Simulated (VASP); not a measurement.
# ZrIn (P4/mmm) in VASP: further runs, part 2 of 2

VASP 6.6.1.

**3. Single point, BLYP**

INCAR

```
SYSTEM = ZrIn
PREC = Accurate ; ENCUT = 520
EDIFF = 1E-7 ; ISMEAR = -1
SIGMA = 0.05 ; LREAL = .FALSE.
LASPH = .TRUE. ; NELM = 60
ALGO = Normal ; ISIF = 2
LWAVE = .FALSE. ; LCHARG = .FALSE.
GGA = B5 ; ALDAX = 1.0
AGGAX = 1.0 ; AGGAC = 1.0
ALDAC = 0.0 ; NBANDS = 20
```

KPOINTS

```
Automatic mesh
0
G
  9 9 6
  0 0 0
```

POSCAR

```
ZrIn
1.0
    3.1406490000      0.0000000000      0.0000000000
    0.0000000000      3.1406490000      0.0000000000
    0.0000000000      0.0000000000      4.4541010000
Zr In
1 1
Direct
    0.0000000000      0.0000000000      0.0000000000
    0.5000000000      0.5000000000      0.5000000000
```

Potentials or basis: VASP PAW PBE potentials, release 64 (Zr_sv, In_d).

Command:

```sh
> cat potpaw_PBE.64/Zr_sv/POTCAR potpaw_PBE.64/In_d/POTCAR > POTCAR
> mpirun -np 1 vasp_std > vasp.out
```

OUTCAR:

```text
SYSTEM = ZrIn
   PREC = Accurate
   ENCUT = 520
   EDIFF = 1E-7
   ISMEAR = -1
   LREAL = .FALSE.
   LASPH = .TRUE.
   NELM = 60
   ISIF = 2
   GGA = B5

 ion  position               nearest neighbor table
   1  0.000  0.000  0.000-   2 3.15   2 3.15   2 3.15   2 3.15   2 3.15   2 3.15   2 3.15   2 3.15

   2  0.500  0.500  0.500-   1 3.15   1 3.15   1 3.15   1 3.15   1 3.15   1 3.15   1 3.15   1 3.15

  LATTYP: Found a simple tetragonal cell.
 ALAT       =     3.1406490000
 C/A-ratio  =     1.4182103763

  Lattice vectors:

 A1 = (   3.1406490000,   0.0000000000,   0.0000000000)
 A2 = (   0.0000000000,   3.1406490000,   0.0000000000)
 A3 = (   0.0000000000,   0.0000000000,   4.4541010000)

Analysis of symmetry for initial positions (statically):
=====================================================================
 Subroutine PRICEL returns:
 Original cell was already a primitive cell.

 Routine SETGRP: Setting up the symmetry group for a
 simple tetragonal supercell.

 Subroutine GETGRP returns: Found 16 space group operations
 (whereof 16 operations were pure point group operations)
[... 160 lines left out ...]
  free energy    TOTEN  =        -9.59695637 eV

  energy without entropy =       -9.58547539  energy(sigma->0) =       -9.59121588

 E-fermi :   9.9718     XC(G=0): -10.6563

 val. band max:        9.9467385907   @ k =   0.1111   0.0000   0.1667
 cond. band min:       9.9906621768   @ k =   0.3333   0.2222   0.0000
 fundamental gap:      0.0439235862
 Fermi energy:         9.9717643130

 k-point     1 :       0.0000    0.0000    0.0000
  band No.  band energies     occupation
      1     -38.8038      2.00000
      2     -17.1018      2.00000
      3     -16.5626      2.00000
      4     -16.5626      2.00000
      5      -4.7332      2.00000
      6      -4.4637      2.00000
[... 541 lines left out ...]
     19      18.5282      0.00000
     20      19.3615      0.00000

 [... further k-points ...]

------------------------ aborting loop because EDIFF is reached ----------------------------------------

  FORCE on cell =-STRESS in cart. coord.  units (eV):
  Direction    XX          YY          ZZ          XY          YZ          ZX
  --------------------------------------------------------------------------------------
  -------------------------------------------------------------------------------------
  Total        1.5647556      1.5647556      1.4745652      0.0000000     -0.0000000      0.0000000
  in kB       57.0634785     57.0634785     53.7744166      0.0000000     -0.0000000      0.0000000
  external PRESSURE =      55.9671245 kB  Pullay stress =       0.0000000 kB

 VOLUME and BASIS-vectors are now :
 -----------------------------------------------------------------------------
  energy-cutoff  :      520.00
  volume of cell :       43.93
      direct lattice vectors                 reciprocal lattice vectors
     3.140649000  0.000000000  0.000000000     0.318405527  0.000000000  0.000000000
     0.000000000  3.140649000  0.000000000     0.000000000  0.318405527  0.000000000
     0.000000000  0.000000000  4.454101000     0.000000000  0.000000000  0.224512197

 POSITION                                       TOTAL-FORCE (eV/Angst)
 -----------------------------------------------------------------------------------
      0.00000      0.00000      0.00000         0.000000      0.000000      0.000000
      1.57032      1.57032      2.22705         0.000000      0.000000      0.000000
 -----------------------------------------------------------------------------------
    total drift:                                0.000000      0.000000     -0.000000

  FREE ENERGIE OF THE ION-ELECTRON SYSTEM (eV)
  ---------------------------------------------------
  free  energy   TOTEN  =        -9.5969563681 eV

  energy  without entropy=       -9.5854753945  energy(sigma->0) =       -9.59121588
```

stdout:

```text
POSCAR found type information on POSCAR ZrIn
 POSCAR found :  2 types and       2 ions
 scaLAPACK will be used
 -----------------------------------------------------------------------------
|                                                                             |
|                                                                             |
|     You enforced a specific xc type in the INCAR file but a different       |
|     I HOPE YOU KNOW WHAT YOU ARE DOING!                                     |
|                                                                             |
 -----------------------------------------------------------------------------

 LDA part: xc-table for (Slater(with rela. corr.)+VWN5), standard interpolation
 POSCAR, INCAR and KPOINTS ok, starting setup
 FFT: planning ... GRIDC
 FFT: planning ... GRID_SOFT
 FFT: planning ... GRID
 WAVECAR not read
 entering main loop
```

It took 56 s on 1 thread of Intel Xeon 8259CL, shared host; peak memory 0.19 GiB.

What came out:

| Item | Value |
| --- | --- |
| Free energy | -9.5970 eV |
| Pressure | 5.6 GPa |
| Band gap on the k mesh | zero (an odd number of electrons rules out a gap without spin polarisation) |

Stress tensor (GPa, compression positive):
```
5.71 0.00 0.00
0.00 5.71 0.00
0.00 0.00 5.38
```

Caveat: the cell stands under pressure; the PAW data sets were made with another functional, which shifts forces and pressure a little; spin-orbit coupling is left out, which moves the levels of the heavy elements.

**4. Single point, LDA**

INCAR

```
PREC = Accurate ; ENCUT = 520
EDIFF = 1E-7 ; ISMEAR = -1
SIGMA = 0.05 ; LREAL = F
LASPH = T ; NELM = 60
ALGO = Normal ; ISIF = 2
LWAVE = F ; LCHARG = T
GGA = CA ; LELF = T
LVHAR = T ; NBANDS = 20
```

KPOINTS

```
Automatic mesh
0
Gamma
  9 9 6
```

POSCAR is that of step 3.

Potentials or basis: VASP PAW LDA potentials, release 64 (Zr_sv, In_d).

Command:

```sh
> cat potpaw_LDA.64/Zr_sv/POTCAR potpaw_LDA.64/In_d/POTCAR > POTCAR
> mpirun -np 1 vasp_std > vasp.out
```

Run time: 41 s. Hardware: 1 thread of Intel Xeon 8259CL, shared host; peak memory 0.17 GiB.

It converged, with:

```
Free energy            : -13.3206 eV
Pressure               : -5.9 GPa
Band gap on the k mesh : zero (an odd number of electrons rules out a gap without spin polarisation)
```

Stress tensor (GPa, compression positive):
```
-5.64  0.00  0.00
 0.00 -5.64  0.00
 0.00  0.00 -6.32
```

Levels at points of the mesh, in eV from the Fermi level:
| k point | band 10 | band 11 | band 12 | band 13 | band 14 | band 15 | band 16 | band 17 |
| --- | --- | --- | --- | --- | --- | --- | --- | --- |
| (0.00, 0.00, 0.00) | -8.85 | -1.65 | -1.01 | -0.19 | 2.87 | 2.87 | 4.34 | 6.48 |
| (0.00, 0.00, 0.50) | -7.48 | -4.84 | -1.04 | 0.57 | 1.84 | 1.84 | 4.31 | 9.40 |

Caveat: the cell stands under tension; spin-orbit coupling is left out, which moves the levels of the heavy elements.

**5. Overview**

| level | potentials or basis | gap on the mesh (eV) | pressure (GPa) |
| --- | --- | --- | --- |
| PBEsol | VASP PAW PBE potentials, release 64 (Zr_sv, In_d) | none | -3.1 |
| BLYP | VASP PAW PBE potentials, release 64 (Zr_sv, In_d) | none | 5.6 |
| LDA | VASP PAW LDA potentials, release 64 (Zr_sv, In_d) | none | -5.9 |

Alike in all rows: task single point; no spin polarisation; cell as given; k mesh 9 × 9 × 6; cutoff (eV) 520; smearing fermi-dirac 0.05 eV.

Caveats: spin-orbit coupling is left out, which moves the levels of the heavy elements; the cell stands under tension (at least some runs); the PAW data sets were made with another functional, which shifts forces and pressure a little (at least some runs); the cell stands under pressure (at least some runs).

Absolute energies hang on the potentials; compare differences alone.
